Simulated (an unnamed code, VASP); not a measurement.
# Cross-check of AlN between VASP and the unnamed code, part 2 of 2

One calculation is typed for both programs; each brings its own data sets. How far apart do they land? The cell is taken from a series of runs on this material, whose earlier steps may have relaxed, scaled, displaced or heated it; both programs get it as it stands.

VASP 6.6.1 and the unnamed code.

So far: Starting point; the unnamed code: dielectric response, LDA.

### Step 3. VASP: dielectric response, LDA

Level of this step: LDA; plane waves and PAW (Al, N) (VASP).

The same cell, functional (in two slightly different forms) and mesh now go to VASP, with its own data sets.

Lines of VASP's logs that name or quote its potential files are left out.

Contents of INCAR:

```
SYSTEM = AlN
PREC = Accurate
ENCUT = 520
EDIFF = 1E-08
NELM = 120
ISMEAR = 0
SIGMA = 0.01
LREAL = .FALSE.
ALGO = Normal
GGA = CA
NBANDS = 14
LORBIT = 11
LWAVE = .FALSE.
LCHARG = .FALSE.
ISIF = 2
LEPSILON = .TRUE.
LASPH = .TRUE.
GGA_COMPAT = .FALSE.
```

Contents of POSCAR:

```
AlN
1.0
    3.3121157418      0.0000000000      0.0000000000
   -1.6560578709      2.8683763727      0.0000000000
    0.0000000000      0.0000000000      4.1875630000
Al N
2 2
Direct
    0.3333333333      0.6666666667      0.7500000000
    0.6666666667      0.3333333333      0.2500000000
    0.3333333333      0.6666666667      0.2500000000
    0.6666666667      0.3333333333      0.7500000000
```

Contents of KPOINTS:

```
Automatic mesh
0
Gamma
6 6 6
0 0 0
```

Potentials, in the order of the species: Al and N (LDA family, release 64).

Command:

```
$ mpirun -np 1 vasp_std
```

Numbers of over 12 decimals in the logs are rounded to 6 here.

What it wrote:

```text
[banner, memory and clock lines left out]
running    1 mpi-ranks, on    1 nodes
 distrk:  each k-point on    1 cores,    1 groups
 distr:  one band on    1 cores,    1 groups

 POSCAR found type information on POSCAR AlN
 POSCAR found :  2 types and       4 ions
 LDA part: xc-table for (Slater(with rela. corr.)+CA(PZ))
 , standard interpolation
 POSCAR, INCAR and KPOINTS ok, starting setup
 FFT: planning ... GRIDC
 FFT: planning ... GRID_SOFT
 FFT: planning ... GRID
 WAVECAR not read
 entering main loop
       N       E                     dE             d eps       ncg     rms          rms(c)
DAV:   1     0.457819401282E+02    0.45782E+02   -0.75764E+03   784   0.103E+03
DAV:   2    -0.335751527229E+02   -0.79357E+02   -0.72715E+02  1096   0.202E+02
DAV:   3    -0.371947292072E+02   -0.36196E+01   -0.35998E+01  1096   0.440E+01
DAV:   4    -0.372179045021E+02   -0.23175E-01   -0.23170E-01   808   0.421E+00
DAV:   5    -0.372181623531E+02   -0.25785E-03   -0.25784E-03  1096   0.428E-01    0.118E+01
DAV:   6    -0.325630879324E+02    0.46551E+01   -0.13339E+01   940   0.262E+01    0.409E+00
DAV:   7    -0.325025307983E+02    0.60557E-01   -0.62806E-01   928   0.509E+00    0.270E+00
DAV:   8    -0.324468208666E+02    0.55710E-01   -0.10580E-01   886   0.283E+00    0.479E-01
DAV:   9    -0.324416895195E+02    0.51313E-02   -0.16303E-02   994   0.924E-01    0.241E-01
DAV:  10    -0.324418822302E+02   -0.19271E-03   -0.93958E-04   862   0.226E-01    0.161E-01
DAV:  11    -0.324418128735E+02    0.69357E-04   -0.11824E-04   958   0.899E-02    0.305E-02
DAV:  12    -0.324418120055E+02    0.86801E-06   -0.22412E-06   964   0.110E-02    0.851E-03
DAV:  13    -0.324418116153E+02    0.39014E-06   -0.19133E-06   994   0.103E-02    0.135E-03
DAV:  14    -0.324418116168E+02   -0.14146E-08   -0.29095E-08   892   0.137E-03
   1 F= -.32441812E+02 E0= -.32441812E+02  d E =-.952843E-44
 Linear response reoptimize wavefunctions to high precision
DAV:   1    -0.324418116153E+02    0.14279E-08   -0.64470E-09  1000   0.607E-04
DAV:   2    -0.324418116153E+02    0.35811E-10   -0.57547E-11   560   0.638E-05
 Linear response G [H, r] |phi>, progress :
  Direction:   1
       N       E                     dE             d eps       ncg     rms
RMM:   1    -0.640411214335E+02   -0.64041E+02    0.76527E+01  1868   0.703E+01
RMM:   2    -0.551385733205E+02    0.89025E+01   -0.38619E+00  1335   0.150E+01
RMM:   3    -0.551766116627E+02   -0.38038E-01   -0.28039E-02  1418   0.136E+00
RMM:   4    -0.551773263039E+02   -0.71464E-03   -0.44852E-04  1481   0.181E-01
RMM:   5    -0.551773498114E+02   -0.23508E-04   -0.20634E-06  1504   0.274E-02
RMM:   6    -0.551773512608E+02   -0.14493E-05    0.66855E-07  1546   0.459E-03
RMM:   7    -0.551773513738E+02   -0.11309E-06   -0.37909E-08  1538   0.842E-04
RMM:   8    -0.551773513054E+02    0.68432E-07   -0.71773E-08  1309   0.216E-04
RMM:   9    -0.551773512767E+02    0.28753E-07   -0.14112E-06  1078   0.123E-04
RMM:  10    -0.551773512486E+02    0.28077E-07   -0.11338E-05  1023   0.115E-04
RMM:  11    -0.551773512334E+02    0.15173E-07   -0.45719E-06   998   0.116E-04
RMM:  12    -0.551773512423E+02   -0.89073E-08   -0.52066E-06   964   0.116E-04
 Linear response G [H, r] |phi>, progress :
  Direction:   2
       N       E                     dE             d eps       ncg     rms
RMM:   1    -0.696560329803E+02   -0.69656E+02    0.47839E+00  1807   0.696E+01
RMM:   2    -0.613115105930E+02    0.83445E+01   -0.36063E+00  1324   0.143E+01
RMM:   3    -0.613513960626E+02   -0.39885E-01   -0.27868E-02  1410   0.133E+00
RMM:   4    -0.613522053831E+02   -0.80932E-03   -0.46767E-04  1460   0.181E-01
RMM:   5    -0.613522302701E+02   -0.24887E-04   -0.37722E-06  1504   0.279E-02
RMM:   6    -0.613522317557E+02   -0.14856E-05    0.67271E-07  1526   0.470E-03
RMM:   7    -0.613522318696E+02   -0.11394E-06    0.22054E-07  1538   0.862E-04
RMM:   8    -0.613522319106E+02   -0.40999E-07    0.24715E-07  1280   0.219E-04
RMM:   9    -0.613522319157E+02   -0.50851E-08    0.14339E-07  1106   0.123E-04
RMM:  10    -0.613522319185E+02   -0.28291E-08    0.17643E-06  1035   0.113E-04
RMM:  11    -0.613522319226E+02   -0.40682E-08    0.99682E-06  1018   0.113E-04
RMM:  12    -0.613522319234E+02   -0.83114E-09    0.26548E-05   988   0.114E-04
 Linear response G [H, r] |phi>, progress :
  Direction:   3
       N       E                     dE             d eps       ncg     rms
RMM:   1    -0.781701135774E+02   -0.78170E+02   -0.61711E+01  1767   0.698E+01
RMM:   2    -0.582081955245E+02    0.19962E+02   -0.44086E+00  1304   0.140E+01
RMM:   3    -0.581984800205E+02    0.97155E-02   -0.41208E-02  1379   0.131E+00
RMM:   4    -0.581983595458E+02    0.12047E-03   -0.88430E-04  1400   0.178E-01
RMM:   5    -0.581983491532E+02    0.10393E-04   -0.60311E-05  1434   0.281E-02
RMM:   6    -0.581983462158E+02    0.29374E-05   -0.24702E-06  1459   0.486E-03
RMM:   7    -0.581983456020E+02    0.61384E-06    0.77431E-06  1386   0.943E-04
RMM:   8    -0.581983455150E+02    0.86990E-07    0.30500E-07  1221   0.234E-04
RMM:   9    -0.581983458647E+02   -0.34974E-06    0.56796E-06  1030   0.112E-04
RMM:  10    -0.581983458684E+02   -0.36542E-08    0.40649E-06   922   0.946E-05
RMM:  11    -0.581983458679E+02    0.50404E-09    0.52799E-06   883   0.939E-05
RMM:  12    -0.581983458671E+02    0.82262E-09    0.11309E-05   841   0.941E-05
RMM:  13    -0.581983458650E+02    0.20919E-08    0.20998E-05   798   0.948E-05
 Linear response to external field (no local field effect), progress :
  Direction:   1
       N       E                     dE             d eps       ncg     rms          rms(c)
RMM:   1    -0.359272188328E+00   -0.35927E+00   -0.11880E+00  1630   0.295E+00
RMM:   2    -0.368145857888E+00   -0.88737E-02   -0.45652E-03  1369   0.374E-01
RMM:   3    -0.368221815341E+00   -0.75957E-04   -0.62514E-05  1382   0.393E-02
RMM:   4    -0.368223131503E+00   -0.13162E-05   -0.19050E-06  1414   0.557E-03
RMM:   5    -0.368223171202E+00   -0.39698E-07   -0.44253E-08  1351   0.845E-04
RMM:   6    -0.368223171997E+00   -0.79511E-09   -0.28207E-09  1080   0.140E-04
 change of polarisation eV/A/(eV/A) component  1 :     0.736    -0.245    -0.043
 dielectric tensor                  component  1 :     4.350    -1.114    -0.194
 Linear response to external field (no local field effect), progress :
  Direction:   2
       N       E                     dE             d eps       ncg     rms          rms(c)
RMM:   1    -0.457915813504E+00   -0.45792E+00   -0.15861E+00  1600   0.316E+00
RMM:   2    -0.466465574220E+00   -0.85498E-02   -0.49216E-03  1351   0.382E-01
RMM:   3    -0.466536029028E+00   -0.70455E-04   -0.61264E-05  1366   0.401E-02
RMM:   4    -0.466537153613E+00   -0.11246E-05   -0.16599E-06  1394   0.555E-03
RMM:   5    -0.466537184381E+00   -0.30768E-07   -0.39940E-08  1336   0.843E-04
RMM:   6    -0.466537185029E+00   -0.64759E-09   -0.21956E-09  1064   0.139E-04
 change of polarisation eV/A/(eV/A) component  2 :    -0.245     0.933    -0.050
 dielectric tensor                  component  2 :    -1.114     5.244    -0.230
 Linear response to external field (no local field effect), progress :
  Direction:   3
       N       E                     dE             d eps       ncg     rms          rms(c)
RMM:   1    -0.448147825823E+00   -0.44815E+00   -0.17342E+00  1551   0.294E+00
RMM:   2    -0.458096167299E+00   -0.99483E-02   -0.43799E-03  1301   0.319E-01
RMM:   3    -0.458159807302E+00   -0.63640E-04   -0.50066E-05  1312   0.317E-02
RMM:   4    -0.458160946413E+00   -0.11391E-05   -0.13169E-06  1358   0.410E-03
RMM:   5    -0.458160975549E+00   -0.29136E-07   -0.38501E-08  1235   0.611E-04
RMM:   6    -0.458160976199E+00   -0.64942E-09   -0.28829E-09   910   0.105E-04
 change of polarisation eV/A/(eV/A) component  3 :    -0.043    -0.050     0.916
 dielectric tensor                  component  3 :    -0.194    -0.230     5.168
 Linear response to external field, progress :
  Direction:   1
       N       E                     dE             d eps       ncg     rms          rms(c)
RMM:   1    -0.408918170664E+00   -0.40892E+00   -0.13903E+00  2938   0.303E+00
RMM:   2    -0.417305267400E+00   -0.83871E-02   -0.47474E-03  2498   0.373E-01    0.951E-01
RMM:   3    -0.399796594206E+00    0.17509E-01   -0.11590E-02  2382   0.637E-01    0.552E-01
RMM:   4    -0.410820558995E+00   -0.11024E-01   -0.15716E-02  2430   0.743E-01    0.819E-02
RMM:   5    -0.413227715821E+00   -0.24072E-02   -0.26942E-04  2541   0.123E-01    0.118E-02
RMM:   6    -0.413419846548E+00   -0.19213E-03   -0.35608E-06  2673   0.134E-02    0.506E-03
RMM:   7    -0.413502368596E+00   -0.82522E-04   -0.21520E-07  2657   0.347E-03    0.466E-04
RMM:   8    -0.413510466914E+00   -0.80983E-05   -0.47197E-08  2747   0.485E-04    0.177E-04
RMM:   9    -0.413508740987E+00    0.17259E-05   -0.13376E-07  2440   0.208E-04    0.118E-05
RMM:  10    -0.413508847767E+00   -0.10678E-06   -0.10261E-08  1523   0.347E-05    0.385E-06
 change of polarisation eV/A/(eV/A) component  1 :     0.773    -0.114    -0.015
 dielectric tensor                  component  1 :     4.514    -0.521    -0.067
 Linear response to external field, progress :
  Direction:   2
       N       E                     dE             d eps       ncg     rms          rms(c)
RMM:   1    -0.409251557749E+00   -0.40925E+00   -0.13937E+00  2996   0.300E+00
RMM:   2    -0.417308028524E+00   -0.80565E-02   -0.47114E-03  2487   0.367E-01    0.951E-01
RMM:   3    -0.399787948946E+00    0.17520E-01   -0.11459E-02  2377   0.637E-01    0.552E-01
RMM:   4    -0.410840499979E+00   -0.11053E-01   -0.15840E-02  2433   0.744E-01    0.818E-02
RMM:   5    -0.413221056208E+00   -0.23806E-02   -0.27154E-04  2545   0.123E-01    0.119E-02
RMM:   6    -0.413419730762E+00   -0.19867E-03   -0.37029E-06  2681   0.136E-02    0.513E-03
RMM:   7    -0.413502689540E+00   -0.82959E-04   -0.23038E-07  2675   0.359E-03    0.456E-04
RMM:   8    -0.413509161619E+00   -0.64721E-05   -0.50771E-08  2752   0.403E-04    0.210E-04
RMM:   9    -0.413508977782E+00    0.18384E-06   -0.81284E-08  2354   0.146E-04    0.155E-05
RMM:  10    -0.413508849062E+00    0.12872E-06   -0.64318E-09  1504   0.301E-05    0.465E-06
 change of polarisation eV/A/(eV/A) component  2 :    -0.114     0.773    -0.042
 dielectric tensor                  component  2 :    -0.520     4.514    -0.190
 Linear response to external field, progress :
  Direction:   3
       N       E                     dE             d eps       ncg     rms          rms(c)
RMM:   1    -0.448147825823E+00   -0.44815E+00   -0.17342E+00  1551   0.294E+00
RMM:   2    -0.458096152528E+00   -0.99483E-02   -0.43797E-03  1301   0.319E-01    0.101E+00
RMM:   3    -0.449295456388E+00    0.88007E-02   -0.49673E-03  1222   0.453E-01    0.597E-01
RMM:   4    -0.464906817165E+00   -0.15611E-01   -0.79723E-03  1247   0.580E-01    0.606E-02
RMM:   5    -0.466404533999E+00   -0.14977E-02   -0.13519E-04  1316   0.861E-02    0.100E-02
RMM:   6    -0.466615831017E+00   -0.21130E-03   -0.21152E-06  1368   0.105E-02    0.387E-03
RMM:   7    -0.466682855247E+00   -0.67024E-04   -0.28103E-07  1351   0.366E-03    0.405E-04
RMM:   8    -0.466694831900E+00   -0.11977E-04   -0.21756E-08  1412   0.466E-04    0.193E-04
RMM:   9    -0.466693157652E+00    0.16742E-05   -0.28736E-08  1198   0.144E-04    0.163E-05
RMM:  10    -0.466693184644E+00   -0.26992E-07    0.92451E-09   742   0.290E-05    0.504E-06
 change of polarisation eV/A/(eV/A) component  3 :    -0.043    -0.050     0.878
 dielectric tensor                  component  3 :    -0.194    -0.226     4.993
 Born effective charges drift removed
```

From OUTCAR (step 3):

```text
ion  position               nearest neighbor table
   1  0.333  0.667  0.750-   4 1.91   4 1.91   4 1.91   3 2.09   3 2.09   2 2.84   2 2.84   2 2.84
                             2 2.84   2 2.84   2 2.84
   2  0.667  0.333  0.250-   3 1.91   3 1.91   3 1.91   4 2.09   4 2.09   1 2.84   1 2.84   1 2.84
                             1 2.84   1 2.84   1 2.84
   3  0.333  0.667  0.250-   2 1.91   2 1.91   2 1.91   1 2.09   1 2.09
   4  0.667  0.333  0.750-   1 1.91   1 1.91   1 1.91   2 2.09   2 2.09

  LATTYP: Found a hexagonal cell.
 ALAT       =     3.3121157418
 C/A-ratio  =     1.2643166261

 Subroutine GETGRP returns: Found 24 space group operations
 (whereof 12 operations were pure point group operations)

The static configuration has the point symmetry D_3d.
 The point group associated with its full space group is D_6h.

 Found     28 irreducible k-points:

   k-points           NKPTS =     28   k-points in BZ     NKDIM =     28   number of bands    NBANDS=     14

   dimension x,y,z NGX =    28 NGY =   28 NGZ =   32
   dimension x,y,z NGXF=    56 NGYF=   56 NGZF=   64

   ENCUT  =  520.0 eV  38.22 Ry    6.18 a.u.   6.16  6.16  7.79*2*pi/ulx,y,z

   NELECT =      16.0000    total number of electrons

 k-points in reciprocal lattice and weights: Automatic mesh
   0.00000000  0.00000000  0.00000000       0.005
   0.16666667  0.00000000  0.00000000       0.028
   0.33333333 -0.00000000  0.00000000       0.028
   0.50000000  0.00000000  0.00000000       0.014
   0.16666667  0.16666667  0.00000000       0.028
   0.33333333  0.16666667  0.00000000       0.056
   0.33333333  0.33333333  0.00000000       0.009
   0.00000000  0.00000000  0.16666667       0.009
   0.16666667  0.00000000  0.16666667       0.056
[...]
0.33333333  0.16666667  0.50000000       0.056
   0.33333333  0.33333333  0.50000000       0.009

 average (electrostatic) potential at core
       1 -69.6627       2 -69.6627       3 -59.2428       4 -59.2428

  Total       -1.9947402     -1.9947402     -2.1154688      0.0000000     -0.0000000      0.0000000
  in kB      -80.3329901    -80.3329901    -85.1950190      0.0000000     -0.0000000      0.0000000
  external PRESSURE =     -81.9536664 kB  Pullay stress =       0.0000000 kB

  energy-cutoff  :      520.00
  volume of cell :       39.78
      direct lattice vectors                 reciprocal lattice vectors
     3.312115742  0.000000000  0.000000000     0.301921816  0.174314642  0.000000000
    -1.656057871  2.868376373  0.000000000     0.000000000  0.348629284  0.000000000
     0.000000000  0.000000000  4.187563000     0.000000000  0.000000000  0.238802377

 POSITION                                       TOTAL-FORCE (eV/Angst)
 -----------------------------------------------------------------------------------
     -0.00000      1.91225      3.14067        -0.000000     -0.000000      0.000000
      1.65606      0.95613      1.04689        -0.000000      0.000000      0.000000
     -0.00000      1.91225      1.04689         0.000000     -0.000000      0.000000
      1.65606      0.95613      3.14067        -0.000000      0.000000      0.000000
 -----------------------------------------------------------------------------------
    total drift:                               -0.000000     -0.000000     -0.000000

 MACROSCOPIC STATIC DIELECTRIC TENSOR (including local field effects in DFT)
 ------------------------------------------------------
           4.514479     0.000000     0.000000
           0.000000     4.514479     0.000000
           0.000000    -0.000000     4.992744
 ------------------------------------------------------

 PIEZOELECTRIC TENSOR (including local field effects)  for field in x, y, z        (C/m^2)
          XX          YY          ZZ          XY          YZ          ZX
  --------------------------------------------------------------------------------
  x     0.00000     0.00000     0.00000     0.00000     0.00000     0.00000
  y     0.00000     0.00000     0.00000     0.00000     0.00000     0.00000
  z     0.00000     0.00000     0.00000     0.00000     0.00000     0.00000

 BORN EFFECTIVE CHARGES (including local field effects) (in |e|, cummulative output)
 ---------------------------------------------------------------------------------
 ion    1
    1     2.52323     0.00000     0.00000
    2     0.00000     2.52323     0.00000
    3     0.00000     0.00000     3.14533
 ion    2
    1     2.52323     0.00000     0.00000
    2     0.00000     2.52323     0.00000
    3    -0.00000     0.00000     3.14533
 ion    3
    1    -2.52323     0.00000     0.00000
    2     0.00000    -2.52323     0.00000
    3     0.00000     0.00000    -3.14533
 ion    4
    1    -2.52323     0.00000     0.00000
    2     0.00000    -2.52323     0.00000
    3     0.00000     0.00000    -3.14533
```

The gap is read on the k-mesh alone, so it is an upper bound where the band edges lie off the mesh.

### Step 4. Comparison

Known differences besides the potentials themselves: the two LDA forms differ slightly; fixed occupations in the unnamed code, narrow Gaussian smearing in VASP; VASP's response is taken on the typed mesh, the unnamed code refines its own for the field response alone; the cutoff is 420 eV in the unnamed code and 520 eV in VASP; VASP's log shows a relativistic correction to its local exchange, the unnamed code's none. Total energies have different zeros and are not compared.

Both answers:

| quantity | unnamed code | VASP | difference |
| --- | --- | --- | --- |
| ε∞ xx | 4.51 | 4.51 | -0.08 % |
| ε∞ yy | 4.51 | 4.51 | -0.08 % |
| ε∞ zz | 4.99 | 4.99 | -0.05 % |

### Step 5. What came out

```
difference in ε∞ xx (dielectric response, LDA) : -0.079 %
```

In words: The difference in ε∞ xx is -0.079 % (dielectric response, LDA), within the 5 % picked in this series as the mark of a large difference. How closely two codes agree says nothing of how well the functional describes the real material.

[Lines on the potential files, build, host, timing and source positions are cut from VASP's logs without a mark.]

[Logs are printed without paths, hosts, clocks, repeated set-up lines and the standing remarks that a program may print on its own settings, such as how far it seeks lower states.]

[Hosts, paths, dates, database ids (printed as entryN), source tags and the programs' standing remarks are cut or masked in the printed files.]

[VASP runs that did not converge can be left out without a line of their own.]
